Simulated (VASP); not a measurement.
# BaZrO3 (BaZrO3 (Pm-3m)) (Pm-3m) in VASP: vibrations by perturbation theory with PBEsol

Aim: the vibrations by perturbation theory of BaZrO3 (BaZrO3 (Pm-3m)) with PBEsol.

All numbers are computed with VASP 6.6.1; they aren't measurements. Logs are shortened: lines on timing, memory, paths and dates and some standing lists are left out, and cuts for length are marked.

## (1) The cell of the first run

The structure is cubic, space group Pm-3m (No. 221). The conventional cell has a = 4.205 Å, b = 4.205 Å, c = 4.205 Å, α = 90.00°, β = 90.00°, γ = 90.00°. Ba (site symmetry m-3m) has 12 O at 2.97 Å and 8 Zr at 3.64 Å within 3.9 Å. Within 2.8 Å of Zr (site symmetry m-3m) lie 6 O at 2.10 Å. O (site symmetry 4/mmm) has 2 Zr at 2.10 Å within 2.8 Å.

## (2) Vibrations by perturbation theory, PBEsol

INCAR

```
SYSTEM = BaZrO3
PREC     = Accurate       ! precision mode
ENCUT    = 520            ! plane-wave cutoff, eV
EDIFF    = 1E-8           ! SCF threshold, eV
ISMEAR   = 0              ! smearing method
SIGMA    = 0.01           ! smearing width, eV
LREAL    = .FALSE.        ! projectors in reciprocal space
LASPH    = .TRUE.         ! aspherical terms in the spheres
NELM     = 100            ! most SCF steps
ALGO     = Normal         ! electronic algorithm
ISIF     = 2              ! what is computed and relaxed
LWAVE    = .FALSE.        ! write WAVECAR
LCHARG   = .FALSE.        ! write CHGCAR
GGA      = PS             ! functional
IBRION   = 8              ! ionic algorithm
NSW      = 1              ! ionic steps
LEPSILON = .TRUE.         ! dielectric tensor by DFPT
```

KPOINTS

```
Automatic mesh
0
G
  6 6 6
  0 0 0
```

POSCAR

```
BaZrO3
1.0
    4.2050479746      0.0000000000      0.0000000000
    0.0000000000      4.2050479746      0.0000000000
    0.0000000000      0.0000000000      4.2050479746
Ba Zr O
1 1 3
Direct
    0.0000000000      0.0000000000      0.0000000000
    0.5000000000      0.5000000000      0.5000000000
    0.5000000000      0.0000000000      0.5000000000
    0.5000000000      0.5000000000      0.0000000000
    0.0000000000      0.5000000000      0.5000000000
```

Potentials or basis: VASP PAW PBE potentials, release 64 (Ba_sv, Zr_sv, O).

The run is started by

```bash
cat potpaw_PBE.64/Ba_sv/POTCAR potpaw_PBE.64/Zr_sv/POTCAR potpaw_PBE.64/O/POTCAR > POTCAR
mpirun -np 1 vasp_std > vasp.out
```

OUTCAR:

```text
SYSTEM = BaZrO3
   PREC = Accurate
   ENCUT = 520
   EDIFF = 1E-8
   ISMEAR = 0
   LREAL = .FALSE.
   LASPH = .TRUE.
   NELM = 100
   ISIF = 2
   GGA = PS
   IBRION = 8
   NSW = 1
   LEPSILON = .TRUE.

 ion  position               nearest neighbor table
   1  0.000  0.000  0.000-   3 2.97   4 2.97   5 2.97   3 2.97   5 2.97   4 2.97   5 2.97   5 2.97
                             3 2.97   4 2.97   3 2.97   4 2.97   2 3.64   2 3.64   2 3.64   2 3.64
   2  0.500  0.500  0.500-   3 2.10   4 2.10   5 2.10   4 2.10   3 2.10   5 2.10   1 3.64   1 3.64
                             1 3.64   1 3.64   1 3.64   1 3.64   1 3.64   1 3.64
   3  0.500  0.000  0.500-   2 2.10   2 2.10   1 2.97   1 2.97   1 2.97   1 2.97
   4  0.500  0.500  0.000-   2 2.10   2 2.10   1 2.97   1 2.97   1 2.97   1 2.97
   5  0.000  0.500  0.500-   2 2.10   2 2.10   1 2.97   1 2.97   1 2.97   1 2.97

  LATTYP: Found a simple cubic cell.
 ALAT       =     4.2050479746

  Lattice vectors:

 A1 = (   4.2050479746,   0.0000000000,   0.0000000000)
 A2 = (   0.0000000000,   4.2050479746,   0.0000000000)
 A3 = (   0.0000000000,   0.0000000000,   4.2050479746)

Analysis of symmetry for initial positions (statically):
=====================================================================
 Subroutine PRICEL returns:
 Original cell was already a primitive cell.

 Routine SETGRP: Setting up the symmetry group for a
 simple cubic supercell.

 Subroutine GETGRP returns: Found 48 space group operations
 (whereof 48 operations were pure point group operations)
 out of a pool of 48 trial point group operations.

The static configuration has the point symmetry O_h .

Analysis of symmetry for dynamics (positions and initial velocities):
=====================================================================
 Subroutine PRICEL returns:
 Original cell was already a primitive cell.

 Routine SETGRP: Setting up the symmetry group for a
 simple cubic supercell.

 Subroutine GETGRP returns: Found 48 space group operations
 (whereof 48 operations were pure point group operations)
 out of a pool of 48 trial point group operations.

The dynamic configuration has the point symmetry O_h .

 Subroutine INISYM returns: Found 48 space group operations
 (whereof 48 operations are pure point group operations),
 and found     1 'primitive' translations

----------------------------------------------------------------------------------------

                                     Primitive cell

  volume of cell :      74.3555

  direct lattice vectors                    reciprocal lattice vectors
     4.205047975  0.000000000  0.000000000     0.237809415  0.000000000  0.000000000
     0.000000000  4.205047975  0.000000000     0.000000000  0.237809415  0.000000000
     0.000000000  0.000000000  4.205047975     0.000000000  0.000000000  0.237809415

  length of vectors
     4.205047975  4.205047975  4.205047975     0.237809415  0.237809415  0.237809415

  position of ions in fractional coordinates (direct lattice)
     0.000000000  0.000000000  0.000000000
     0.500000000  0.500000000  0.500000000
[... 755 lines left out ...]
 -----------------------------------------------------------------------------
    -0.01233  0.00000 -0.00000
     0.00000  0.03000 -0.00000
    -0.00000 -0.00000 -0.01233

 MACROSCOPIC STATIC DIELECTRIC TENSOR (including local field effects in DFT)
 ------------------------------------------------------
           4.951502    -0.000000     0.000000
          -0.000000     4.951502     0.000000
          -0.000000    -0.000000     4.951502
 ------------------------------------------------------

 PIEZOELECTRIC TENSOR (including local field effects)  for field in x, y, z        (e  Angst)
          XX          YY          ZZ          XY          YZ          ZX
  --------------------------------------------------------------------------------
  x     0.00000     0.00000     0.00000     0.00000     0.00000     0.00000
  y     0.00000     0.00000     0.00000     0.00000     0.00000     0.00000
  z     0.00000     0.00000     0.00000     0.00000     0.00000     0.00000

 PIEZOELECTRIC TENSOR (including local field effects)  for field in x, y, z        (C/m^2)
          XX          YY          ZZ          XY          YZ          ZX
  --------------------------------------------------------------------------------
  x     0.00000     0.00000     0.00000     0.00000     0.00000     0.00000
  y     0.00000     0.00000     0.00000     0.00000     0.00000     0.00000
  z     0.00000     0.00000     0.00000     0.00000     0.00000     0.00000

 BORN EFFECTIVE CHARGES (including local field effects) (in |e|, cummulative output)
 ---------------------------------------------------------------------------------
 ion    1
    1     2.73216    -0.00000    -0.00000
    2    -0.00000     2.73216    -0.00000
    3    -0.00000    -0.00000     2.73216
 ion    2
    1     6.12445     0.00000     0.00000
    2    -0.00000     6.12445     0.00000
    3     0.00000    -0.00000     6.12445
 ion    3
    1    -2.00313    -0.00000     0.00000
    2     0.00000    -4.85035     0.00000
    3    -0.00000     0.00000    -2.00313
 ion    4
    1    -2.00313    -0.00000     0.00000
    2    -0.00000    -2.00313    -0.00000
    3     0.00000     0.00000    -4.85035
 ion    5
    1    -4.85035     0.00000    -0.00000
    2     0.00000    -2.00313    -0.00000
    3    -0.00000    -0.00000    -2.00313

 INTERNAL STRAIN TENSOR FOR ION    5 for displacements in x,y,z  (eV/Angst):
          X           Y           Z          XY          YZ          ZX
  --------------------------------------------------------------------------------
  x     0.00000     0.00000     0.00000     0.00000     0.00000     0.00000
  y     0.00000     0.00000     0.00000     0.00000     0.00000     0.00000
  z     0.00000     0.00000     0.00000     0.00000     0.00000     0.00000

 SECOND DERIVATIVES (NOT SYMMETRIZED)
 ------------------------------------
               1X          1Y          1Z          2X          2Y          2Z          3X          3Y          3Z          4X          4Y          4Z          5X          5Y          5Z
  1X    -3.374415   -0.000000    0.000000    3.315912    0.000000   -0.000000   -0.553334    0.000000   -0.000000   -0.553334   -0.000000    0.000000    1.165171    0.000000    0.000000
  1Y    -0.000000   -3.374415   -0.000000    0.000000    3.315912   -0.000000   -0.000000    1.165171    0.000000   -0.000000   -0.553334    0.000000   -0.000000   -0.553334   -0.000000
  1Z    -0.000000   -0.000000   -3.374415    0.000000    0.000000    3.315912   -0.000000    0.000000   -0.553334   -0.000000   -0.000000    1.165171    0.000000   -0.000000   -0.553334
  2X     3.314987   -0.000000   -0.000000   -8.017349    0.000000   -0.000000    0.417716    0.000000   -0.000000    0.417716    0.000000    0.000000    3.866931    0.000000   -0.000000
  2Y    -0.000000    3.314987   -0.000000    0.000000   -8.017349   -0.000000    0.000000    3.866931   -0.000000    0.000000    0.417716    0.000000    0.000000    0.417716   -0.000000
  2Z     0.000000   -0.000000    3.314987   -0.000000    0.000000   -8.017349    0.000000   -0.000000    0.417716    0.000000   -0.000000    3.866931    0.000000   -0.000000    0.417716
  3X    -0.558127    0.000000    0.000000    0.361332    0.000000    0.000000   -2.569435    0.000000    0.000000   -0.542640    0.000000    0.000000    3.308870    0.000000    0.000000
  3Y     0.000000    1.162585   -0.000000    0.000000    3.829719    0.000000   -0.000000  -11.609565   -0.000000   -0.000000    3.308631   -0.000000    0.000000    3.308631    0.000000
  3Z     0.000000    0.000000   -0.558127    0.000000    0.000000    0.361332    0.000000    0.000000   -2.569435    0.000000    0.000000    3.308870    0.000000    0.000000   -0.542640
  4X    -0.558127    0.000000    0.000000    0.361332    0.000000    0.000000   -0.542640    0.000000    0.000000   -2.569435    0.000000    0.000000    3.308870    0.000000    0.000000
  4Y     0.000000   -0.558127    0.000000    0.000000    0.361332    0.000000    0.000000    3.308870    0.000000    0.000000   -2.569435    0.000000    0.000000   -0.542640    0.000000
  4Z    -0.000000   -0.000000    1.162585    0.000000    0.000000    3.829719   -0.000000    0.000000    3.308631   -0.000000   -0.000000  -11.609565   -0.000000    0.000000    3.308631
  5X     1.162585    0.000000   -0.000000    3.829719    0.000000    0.000000    3.308631   -0.000000    0.000000    3.308631   -0.000000   -0.000000  -11.609565   -0.000000   -0.000000
  5Y     0.000000   -0.558127    0.000000    0.000000    0.361332    0.000000    0.000000    3.308870    0.000000    0.000000   -0.542640    0.000000    0.000000   -2.569435    0.000000
  5Z     0.000000    0.000000   -0.558127    0.000000    0.000000    0.361332    0.000000    0.000000   -0.542640    0.000000    0.000000    3.308870    0.000000    0.000000   -2.569435

 Eigenvectors and eigenvalues of the dynamical matrix
 ----------------------------------------------------

   1 f  =   14.544068 THz    91.383072 2PiTHz  485.137875 cm-1    60.149403 meV
             X         Y         Z           dx          dy          dz
      0.000000  0.000000  0.000000    -0.017543   -0.025483   -0.000000
      2.102524  2.102524  2.102524    -0.062113   -0.090222   -0.000000
      2.102524  0.000000  2.102524    -0.158633    0.750645   -0.000000
      2.102524  2.102524  0.000000    -0.158633   -0.230422    0.000000
      0.000000  2.102524  2.102524     0.516779   -0.230422   -0.000000
[... 105 lines left out ...]
  15 f/i=    0.044737 THz     0.281089 2PiTHz    1.492258 cm-1     0.185016 meV
             X         Y         Z           dx          dy          dz
      0.000000  0.000000  0.000000    -0.263038    0.601295   -0.241387
      2.102524  2.102524  2.102524    -0.215664    0.493000   -0.197913
      2.102524  0.000000  2.102524    -0.093072    0.210287   -0.085411
      2.102524  2.102524  0.000000    -0.093072    0.212760   -0.084419
      0.000000  2.102524  2.102524    -0.091991    0.212760   -0.085411

--------------------------------------------------------------------------------------------------------

 MACROSCOPIC STATIC DIELECTRIC TENSOR IONIC CONTRIBUTION
 ------------------------------------------------------
          58.235219    -0.000000    -0.000000
          -0.000000    58.235219     0.000000
          -0.000000     0.000000    58.235219
 ------------------------------------------------------

 ELASTIC MODULI CONTR FROM IONIC RELAXATION (kBar)
 Direction    XX          YY          ZZ          XY          YZ          ZX
 --------------------------------------------------------------------------------
 XX           0.0000      0.0000      0.0000      0.0000      0.0000      0.0000
 YY           0.0000      0.0000      0.0000      0.0000      0.0000      0.0000
 ZZ           0.0000      0.0000      0.0000      0.0000      0.0000      0.0000
 XY           0.0000      0.0000      0.0000      0.0000      0.0000      0.0000
 YZ           0.0000      0.0000      0.0000      0.0000      0.0000      0.0000
 ZX           0.0000      0.0000      0.0000      0.0000      0.0000      0.0000
 --------------------------------------------------------------------------------

 PIEZOELECTRIC TENSOR IONIC CONTR  for field in x, y, z        (C/m^2)
          XX          YY          ZZ          XY          YZ          ZX
  --------------------------------------------------------------------------------
  x     0.00000     0.00000     0.00000     0.00000     0.00000     0.00000
  y     0.00000     0.00000     0.00000     0.00000     0.00000     0.00000
  z     0.00000     0.00000     0.00000     0.00000     0.00000     0.00000
```

Wall time 18 min (1 thread of Intel Xeon Platinum 8124M at 3.00GHz (Skylake/Cascade Lake), shared host); peak memory 0.51 GiB.

What came out:

| Property | Result |
| --- | --- |
| Electronic dielectric tensor (diagonal) | 4.95 |
| Born charges (mean of the diagonal) | Ba +2.73; Zr +6.12; O -2.95 e |
| Highest phonon frequency at Γ, LO-TO splitting left out | 485 cm⁻¹ |

Phonon frequencies in cm⁻¹ (negative: imaginary):
```
              q point                                            frequencies
(0.000, 0.000, 0.000)  -1 -1 -1 96 96 96 186 186 186 190 190 190 485 485 485
```

Electronic dielectric tensor:
```
4.95 0.00 0.00
0.00 4.95 0.00
0.00 0.00 4.95
```

Born effective charge tensors (e):
atom 1, Ba
```
2.73 0.00 0.00
0.00 2.73 0.00
0.00 0.00 2.73
```
atom 2, Zr
```
6.12 0.00 0.00
0.00 6.12 0.00
0.00 0.00 6.12
```
atom 3, O
```
-2.00  0.00  0.00
 0.00 -4.85  0.00
 0.00  0.00 -2.00
```
atom 4, O
```
-2.00  0.00  0.00
 0.00 -2.00  0.00
 0.00  0.00 -4.85
```
atom 5, O
```
-4.85  0.00  0.00
 0.00 -2.00  0.00
 0.00  0.00 -2.00
```

Caveat: the cell wasn't relaxed at this level first, which shifts response properties; spin-orbit coupling is left out, which moves the levels of the heavy elements.
